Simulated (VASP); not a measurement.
# SBr: vacancies and antisites compared

Wanted: a map of the native defects of SBr, all in one supercell and at one level. The start is a cell from a database of measured crystal structures.

Main program and level: VASP 6.6.1; PBEsol; plane waves and PAW (Br, S), in the first sound run; inputs show where later runs differ.

### Step 1. The host crystal

Symmetry: Aea2, No. 41, orthorhombic system. Conventional cell: a = 13.490 Å, b = 6.788 Å, c = 5.245 Å, α = 90.00°, β = 90.00°, γ = 90.00°. Nearest to Br lie 1 S at 2.24 Å. S has 1 S at 1.95 Å and 1 Br at 2.24 Å nearest. Farther neighbours and most contacts between anions are not listed.

As a file:

```
Br S
1.0
    13.49000    0.00000    0.00000
     0.00000    3.39400    2.62250
     0.00000   -3.39400    2.62250
Br S
4 4
Direct
  0.66186 0.44333 0.55667
  0.33814 0.55667 0.44333
  0.83814 0.94333 0.05667
  0.16186 0.05667 0.94333
  0.54680 0.69030 0.90870
  0.45320 0.90870 0.69030
  0.95320 0.19030 0.40870
  0.04680 0.40870 0.19030
```

### Step 2. The host at zero pressure

The later steps need the crystal at this functional's own lattice; a raised cutoff keeps the stress reliable while the cell changes.

File INCAR:

```
SYSTEM = SBr
PREC = Accurate
ENCUT = 350
EDIFF = 1E-06
NELM = 120
ISMEAR = 0
SIGMA = 0.05
LREAL = .FALSE.
ALGO = Normal
GGA = PS
NBANDS = 34
LORBIT = 11
LWAVE = .FALSE.
LCHARG = .FALSE.
KPAR = 4
NCORE = 2
IBRION = 2
NSW = 40
ISIF = 3
EDIFFG = -0.02
POTIM = 0.4
```

File POSCAR:

```
SBr
1.0
   13.4900000000      0.0000000000      0.0000000000
    0.0000000000      3.3940000000      2.6225000000
    0.0000000000     -3.3940000000      2.6225000000
Br S
4 4
Direct
    0.6618600000      0.4433300000      0.5566700000
    0.3381400000      0.5566700000      0.4433300000
    0.8381400000      0.9433300000      0.0566700000
    0.1618600000      0.0566700000      0.9433300000
    0.5468000000      0.6903000000      0.9087000000
    0.4532000000      0.9087000000      0.6903000000
    0.9532000000      0.1903000000      0.4087000000
    0.0468000000      0.4087000000      0.1903000000
```

File KPOINTS:

```
Automatic mesh
0
Gamma
2 5 5
0 0 0
```

Potentials, in the order of the species: Br and S (PBE family, release 64).

The run is started by

```sh
mpirun -np 8 vasp_std
```

Log:

```text
[banner, memory and clock lines left out]
running    8 mpi-ranks, on    1 nodes
 distrk:  each k-point on    2 cores,    4 groups
 distr:  one band on    2 cores,    1 groups

 POSCAR found type information on POSCAR BrS
 POSCAR found :  2 types and       8 ions
|                                                                             |
|               ----> ADVICE to this user running VASP <----                  |
|                                                                             |
|     You enforced a specific xc type in the INCAR file but a different       |
|     [... a line on the potential file left out ...]
|     I HOPE YOU KNOW WHAT YOU ARE DOING!                                     |
|                                                                             |

 LDA part: xc-table for (Slater+PW92), standard interpolation
 POSCAR, INCAR and KPOINTS ok, starting setup
 FFT: planning ... GRIDC
 FFT: planning ... GRID_SOFT
 FFT: planning ... GRID
 WAVECAR not read
 entering main loop
       N       E                     dE             d eps       ncg     rms          rms(c)
DAV:   1     0.296211370287E+03    0.29621E+03   -0.17497E+04  1224   0.939E+02
DAV:   2    -0.428606104810E+00   -0.29664E+03   -0.29067E+03  1596   0.204E+02
DAV:   3    -0.252560955328E+02   -0.24827E+02   -0.24649E+02  1534   0.681E+01
DAV:   4    -0.256113050086E+02   -0.35521E+00   -0.35436E+00  1440   0.975E+00
DAV:   5    -0.256189302384E+02   -0.76252E-02   -0.76215E-02  1494   0.137E+00    0.257E+01
DAV:   6    -0.252056365251E+02    0.41329E+00   -0.32363E-01  1448   0.280E+00    0.158E+01
DAV:   7    -0.250931281951E+02    0.11251E+00   -0.56407E-01  1432   0.331E+00    0.110E+00
DAV:   8    -0.250841764388E+02    0.89518E-02   -0.67385E-02  1304   0.132E+00    0.707E-01
DAV:   9    -0.250844708530E+02   -0.29441E-03   -0.31454E-03  1428   0.263E-01    0.433E-01
DAV:  10    -0.250841983188E+02    0.27253E-03   -0.88530E-04  1470   0.133E-01    0.195E-01
DAV:  11    -0.250842179019E+02   -0.19583E-04   -0.33009E-04  1432   0.811E-02    0.440E-02
DAV:  12    -0.250842221757E+02   -0.42738E-05   -0.17641E-05  1450   0.201E-02    0.289E-02
DAV:  13    -0.250842250042E+02   -0.28284E-05   -0.36564E-06  1182   0.890E-03    0.138E-02
DAV:  14    -0.250842258944E+02   -0.89028E-06   -0.78974E-07   704   0.436E-03
   1 F= -.25084226E+02 E0= -.25084226E+02  d E =-.250842E+02
 curvature:   0.00 expect dE= 0.000E+00 dE for cont linesearch  0.000E+00
 trial: gam= 0.00000 g(F)=  0.517E-01 g(S)=  0.184E-01 ort = 0.000E+00 (trialstep = 0.100E+01)
 search vector abs. value=  0.700E-01
 bond charge predicted
       N       E                     dE             d eps       ncg     rms          rms(c)
DAV:   1    -0.251236165408E+02   -0.39392E-01   -0.38614E+00  1224   0.833E+00    0.240E+00
DAV:   2    -0.251270368116E+02   -0.34203E-02   -0.28698E-01  1438   0.252E+00    0.535E-01
DAV:   3    -0.251206028505E+02    0.64340E-02   -0.13752E-02  1372   0.564E-01    0.387E-01
DAV:   4    -0.251191823266E+02    0.14205E-02   -0.28980E-03  1428   0.238E-01    0.267E-01
DAV:   5    -0.251188176835E+02    0.36464E-03   -0.62857E-04  1470   0.120E-01    0.103E-01
DAV:   6    -0.251188064642E+02    0.11219E-04   -0.93998E-05  1440   0.443E-02    0.544E-02
DAV:   7    -0.251188081556E+02   -0.16913E-05   -0.14841E-05  1388   0.171E-02    0.120E-02
DAV:   8    -0.251188089694E+02   -0.81380E-06   -0.16067E-06   846   0.665E-03
   2 F= -.25118809E+02 E0= -.25118809E+02  d E =-.345831E-01
[... from here on, the cycles between the ionic steps are left out ...]
   3 F= -.25118814E+02 E0= -.25118814E+02  d E =-.345878E-01
   4 F= -.25124418E+02 E0= -.25124418E+02  d E =-.560473E-02
   5 F= -.25135496E+02 E0= -.25135496E+02  d E =-.166820E-01
   6 F= -.25131432E+02 E0= -.25131432E+02  d E =-.126181E-01
   7 F= -.25138234E+02 E0= -.25138234E+02  d E =-.194199E-01
   8 F= -.25140322E+02 E0= -.25140322E+02  d E =-.208841E-02
   9 F= -.25145325E+02 E0= -.25145325E+02  d E =-.709118E-02
  10 F= -.25149658E+02 E0= -.25149658E+02  d E =-.114249E-01
  11 F= -.25149681E+02 E0= -.25149681E+02  d E =-.114475E-01
  12 F= -.25150321E+02 E0= -.25150321E+02  d E =-.639546E-03
  13 F= -.25152081E+02 E0= -.25152081E+02  d E =-.239994E-02
  14 F= -.25154883E+02 E0= -.25154883E+02  d E =-.520215E-02
  15 F= -.25157519E+02 E0= -.25157519E+02  d E =-.783813E-02
  16 F= -.25157569E+02 E0= -.25157569E+02  d E =-.788778E-02
  17 F= -.25158170E+02 E0= -.25158170E+02  d E =-.601382E-03
  18 F= -.25158315E+02 E0= -.25158315E+02  d E =-.745800E-03
  19 F= -.25158539E+02 E0= -.25158539E+02  d E =-.224022E-03
  20 F= -.25159123E+02 E0= -.25159123E+02  d E =-.808700E-03
  21 F= -.25159900E+02 E0= -.25159900E+02  d E =-.158525E-02
  22 F= -.25159855E+02 E0= -.25159855E+02  d E =-.154072E-02
  23 F= -.25160149E+02 E0= -.25160149E+02  d E =-.183477E-02
  24 F= -.25160443E+02 E0= -.25160443E+02  d E =-.293625E-03
  25 F= -.25160496E+02 E0= -.25160496E+02  d E =-.346382E-03
  26 F= -.25160516E+02 E0= -.25160516E+02  d E =-.366863E-03
 curvature:  -0.45 expect dE=-0.687E-04 dE for cont linesearch -0.279E-06
 trial: gam= 0.20610 g(F)=  0.112E-03 g(S)=  0.411E-04 ort =-0.232E-04 (trialstep = 0.565E+00)
 search vector abs. value=  0.180E-03
 bond charge predicted
       N       E                     dE             d eps       ncg     rms          rms(c)
DAV:   1    -0.251606064426E+02   -0.89498E-04   -0.31037E-03  1224   0.237E-01    0.689E-02
DAV:   2    -0.251605805444E+02    0.25898E-04   -0.20440E-04  1446   0.636E-02    0.257E-02
DAV:   3    -0.251605714581E+02    0.90863E-05   -0.22244E-05  1324   0.188E-02    0.149E-02
DAV:   4    -0.251605704487E+02    0.10094E-05   -0.23995E-06   882   0.660E-03    0.106E-02
DAV:   5    -0.251605710520E+02   -0.60332E-06   -0.83566E-07   618   0.429E-03
  27 F= -.25160571E+02 E0= -.25160571E+02  d E =-.547972E-04
 trial-energy change:   -0.000055  1 .order   -0.000053   -0.000084   -0.000022
 step:   0.7675(harm=  0.7675)  dis= 0.00063  next Energy=   -25.160573 (dE=-0.568E-04)
 reached required accuracy - stopping structural energy minimisation
```

It took 77 s on 8 MPI ranks of Intel Xeon 6975P-C (Granite Rapids), shared host; peak memory 1.6 GiB.

Lines that name or quote the potential files are left out of all logs, and their timing lines are given in words.

OUTCAR, selected parts (step 2):

```text
ion  position               nearest neighbor table
   1  0.662  0.443  0.557-   5 2.24
   2  0.338  0.557  0.443-   6 2.24
   3  0.838  0.943  0.057-   7 2.24
   4  0.162  0.057  0.943-   8 2.24
   5  0.547  0.690  0.909-   6 1.95   1 2.24
   6  0.453  0.909  0.690-   5 1.95   2 2.24
   7  0.953  0.190  0.409-   8 1.95   3 2.24
   8  0.047  0.409  0.190-   7 1.95   4 2.24

  LATTYP: Found a base centered orthorhombic cell.
 ALAT       =     5.2450000000
 B/A-ratio  =     1.2941849380
 C/A-ratio  =     2.5719733079

 Subroutine GETGRP returns: Found  4 space group operations
 (whereof  2 operations were pure point group operations)

The static configuration has the point symmetry C_2 .
 The point group associated with its full space group is C_2v.

 Found     18 irreducible k-points:

   k-points           NKPTS =     18   k-points in BZ     NKDIM =     18   number of bands    NBANDS=     34

   dimension x,y,z NGX =    84 NGY =   28 NGZ =   28
   dimension x,y,z NGXF=   168 NGYF=   56 NGZF=   56

   ENCUT  =  350.0 eV  25.72 Ry    5.07 a.u.  20.58  6.54  6.54*2*pi/ulx,y,z

   NELECT =      52.0000    total number of electrons

 k-points in reciprocal lattice and weights: Automatic mesh
   0.00000000  0.00000000  0.00000000       0.020
   0.50000000  0.00000000  0.00000000       0.020
   0.00000000  0.20000000 -0.00000000       0.080
   0.50000000  0.20000000 -0.00000000       0.080
   0.00000000  0.40000000  0.00000000       0.080
   0.50000000  0.40000000  0.00000000       0.080
   0.00000000  0.20000000  0.20000000       0.040
   0.50000000  0.20000000  0.20000000       0.040
   0.00000000  0.40000000  0.20000000       0.080
[...]
0.00000000 -0.40000000  0.40000000       0.040
   0.50000000 -0.40000000  0.40000000       0.040

 average (electrostatic) potential at core
       1 -64.0072       2 -64.0072       3 -64.0072       4 -64.0072       5 -90.9659
       6 -90.9659       7 -90.9659       8 -90.9659

 E-fermi :   1.3218

 k-point     1 :       0.0000    0.0000    0.0000
  band No.  band energies     occupation
    ...
     22       0.0039      2.00000
     23       0.3110      2.00000
     24       0.4775      2.00000
     25       0.4916      2.00000
     26       0.7189      2.00000
     27       2.8003      0.00000
     28       2.8428      0.00000
     29       2.9658      0.00000
     30       3.2598      0.00000
     31       4.9588      0.00000
    ...

 k-point     2 :       0.5000    0.0000    0.0000
  band No.  band energies     occupation
    ...
     22      -0.0108      2.00000
     23       0.2335      2.00000
     24       0.2335      2.00000
     25       0.7331      2.00000
     26       0.7331      2.00000
     27       2.8144      0.00000
     28       2.8144      0.00000
     29       3.1205      0.00000
     30       3.1205      0.00000
     31       4.9651      0.00000
    ...

 k-point     3 :       0.0000    0.2000   -0.0000
  band No.  band energies     occupation
    ...
     22      -0.0896      2.00000
     23       0.2811      2.00000
     24       0.4389      2.00000
     25       0.7968      2.00000
     26       0.8038      2.00000
     27       2.9287      0.00000
     28       3.0226      0.00000
     29       3.2866      0.00000
     30       3.3384      0.00000
     31       5.1917      0.00000
    ...

  Total        0.0327968     -0.0118979     -0.0113021      0.0000000      0.0000000      0.0000000
  in kB        0.2339458     -0.0848703     -0.0806201      0.0000000      0.0000000      0.0000000
  external PRESSURE =       0.0228184 kB  Pullay stress =       0.0000000 kB

  energy-cutoff  :      350.00
  volume of cell :      224.61
      direct lattice vectors                 reciprocal lattice vectors
    13.795330427  0.000000000  0.000000000     0.072488296  0.000000000  0.000000000
     0.000000000  3.279422753  2.482372271     0.000000000  0.152465857  0.201420232
     0.000000000 -3.279422753  2.482372271     0.000000000 -0.152465857  0.201420232

 POSITION                                       TOTAL-FORCE (eV/Angst)
 -----------------------------------------------------------------------------------
      9.18986     -0.38915      2.45471        -0.008449     -0.005302     -0.000174
      4.60547      0.38915      2.45471         0.008449      0.005302     -0.000174
     11.50314      2.89028      2.45471         0.008449     -0.005302     -0.000174
      2.29219     -2.89028      2.45471        -0.008449      0.005302     -0.000174
      7.53197     -0.72826      3.99697        -0.007789      0.001813      0.000174
      6.26336      0.72826      3.99697         0.007789     -0.001813      0.000174
     13.16103     -0.72826      1.51460         0.007789      0.001813      0.000174
      0.63430      0.72826      1.51460        -0.007789     -0.001813      0.000174
 -----------------------------------------------------------------------------------
    total drift:                               -0.000000     -0.000000      0.000036

  FREE ENERGIE OF THE ION-ELECTRON SYSTEM (eV)
  ---------------------------------------------------
  free  energy   TOTEN  =       -25.1605710520 eV

  energy  without entropy=      -25.1605710520  energy(sigma->0) =      -25.16057105

 reached required accuracy - stopping structural energy minimisation

 total charge
# of ion       s       p       d       tot
------------------------------------------
    1        1.625   3.119   0.030   4.774
    2        1.625   3.119   0.030   4.774
    3        1.625   3.119   0.030   4.774
    4        1.625   3.119   0.030   4.774
    5        1.388   2.192   0.000   3.580
    6        1.388   2.192   0.000   3.580
    7        1.388   2.192   0.000   3.580
    8        1.388   2.192   0.000   3.580
--------------------------------------------------
tot         12.055  21.240   0.120  33.415

[... 3 further parts left out ...]
```

CONTCAR:

```
SBr
   1.00000000000000
    13.7953304267853092    0.0000000000000000    0.0000000000000000
     0.0000000000000000    3.2794227529875473    2.4823722714370211
     0.0000000000000000   -3.2794227529875473    2.4823722714370211
  Br              S
     4     4
Direct
     0.6661570968399675    0.4350971855087193    0.5537602019646630
     0.3338429031600327    0.5537602019646630    0.4350971855087193
     0.8338429031600325    0.9350971855087197    0.0537602019646630
     0.1661570968399674    0.0537602019646630    0.9350971855087197
     0.5459795544802862    0.6940367538952620    0.9161058586313596
     0.4540204455197139    0.9161058586313596    0.6940367538952620
     0.9540204455197138    0.1940367538952617    0.4161058586313596
     0.0459795544802862    0.4161058586313596    0.1940367538952617
```

The gap is read on the k-mesh alone, so it is an upper bound where the band edges lie off the mesh. The PAW data sets were made with PBE, which is usual practice but a small mismatch for other functionals. The run keeps the 4 symmetry operations of its start, so it cannot find a distortion of lower symmetry.

Step by step (22 of 27):

| step | energy less that of the first step (eV) | largest force (eV/Å) | pressure (GPa) | volume (Å³) |
| --- | --- | --- | --- | --- |
| 1 | 0.0000 | 0.4120 | 0.44 | 240.14 |
| 2 | -0.0346 | 0.0952 | -0.22 | 242.46 |
| 3 | -0.0346 | 0.0935 | -0.22 | 242.48 |
| 5 | -0.0513 | 0.2355 | 0.11 | 238.65 |
| 6 | -0.0472 | 0.6179 | 0.63 | 232.86 |
| 7 | -0.0540 | 0.3781 | 0.30 | 236.43 |
| 8 | -0.0561 | 0.3449 | 0.25 | 236.21 |
| 10 | -0.0654 | 0.1063 | -0.16 | 234.19 |
| 11 | -0.0655 | 0.1030 | -0.18 | 234.08 |
| 12 | -0.0661 | 0.0983 | -0.18 | 233.84 |
| 13 | -0.0679 | 0.0836 | -0.16 | 233.13 |
| 15 | -0.0733 | 0.0322 | -0.07 | 228.87 |
| 16 | -0.0733 | 0.0367 | -0.06 | 228.41 |
| 17 | -0.0739 | 0.0519 | 0.02 | 227.79 |
| 18 | -0.0741 | 0.1037 | 0.09 | 227.17 |
| 20 | -0.0749 | 0.0903 | 0.06 | 226.59 |
| 21 | -0.0757 | 0.0721 | 0.02 | 225.71 |
| 22 | -0.0756 | 0.0514 | -0.06 | 223.97 |
| 23 | -0.0759 | 0.0581 | -0.02 | 224.85 |
| 25 | -0.0763 | 0.0336 | -0.05 | 224.70 |
| 26 | -0.0763 | 0.0201 | -0.04 | 224.72 |
| 27 | -0.0763 | 0.0100 | 0.00 | 224.61 |

| conventional cell, symmetrised | before | after | change |
| --- | --- | --- | --- |
| a (Å) | 13.490 | 13.795 | +2.3 % |
| b (Å) | 6.788 | 6.559 | -3.4 % |
| c (Å) | 5.245 | 4.965 | -5.3 % |
| volume (Å³/atom) | 30.02 | 28.08 | -6.5 % |

The atoms that moved most (Å, as changes of fractional coordinates times the final cell):

| atom | dx | dy | dz | length |
| --- | --- | --- | --- | --- |
| Br2 | -0.059 | 0.017 | -0.028 | 0.068 |
| Br4 | 0.059 | 0.017 | -0.028 | 0.068 |
| Br3 | -0.059 | -0.017 | -0.028 | 0.068 |
| Br1 | 0.059 | -0.017 | -0.028 | 0.068 |
| S6 | 0.011 | 0.012 | 0.028 | 0.032 |
| S5 | -0.011 | -0.012 | 0.028 | 0.032 |
| S8 | -0.011 | 0.012 | 0.028 | 0.032 |
| S7 | 0.011 | -0.012 | 0.028 | 0.032 |

The relaxed structure:

```xyz
8
Lattice="13.7953 0.0000 0.0000 0.0000 3.2794 2.4824 0.0000 -3.2794 2.4824" Properties=species:S:1:pos:R:3 pbc="T T T"
Br    9.1899   -0.3891    2.4547
Br    4.6055    0.3891    2.4547
Br   11.5031    2.8903    2.4547
Br    2.2922   -2.8903    2.4547
S     7.5320   -0.7283    3.9970
S     6.2634    0.7283    3.9970
S    13.1610   -0.7283    1.5146
S     0.6343    0.7283    1.5146
```

A gap read on the k-mesh alone can miss the band edges.

Numbers from this step:

```
electronic cycles                               : 180
electrons                                       : 52
free energy (TOTEN)                             : -25.16 eV
Fermi energy                                    : 1.322 eV
labelled metallic, from the levels on this mesh : no
gap on the k-mesh                               : 1.704 eV
least direct gap on the k-mesh                  : 1.926 eV
```

The run ended after 27 ionic steps, 0.076 eV below its first step, once forces and stress met EDIFFG = -0.02.

An edge changed by 4 % against the database cell.

(Part 1 of 23 ends here.)

[Lines on the potential files, build, host, timing and source positions are cut from VASP's logs without a mark.]

[Logs are printed without paths, hosts, clocks, repeated set-up lines and the standing remarks that a program may print on its own settings, such as how far it seeks lower states.]

[Hosts, paths, dates, database ids (printed as entryN), source tags and the programs' standing remarks are cut or masked in the printed files.]

[In band tables of VASP the shares of atoms and orbitals are scaled to a sum of 1 inside the atoms' spheres.]

[Runs that stopped without an error message from VASP are left out.]
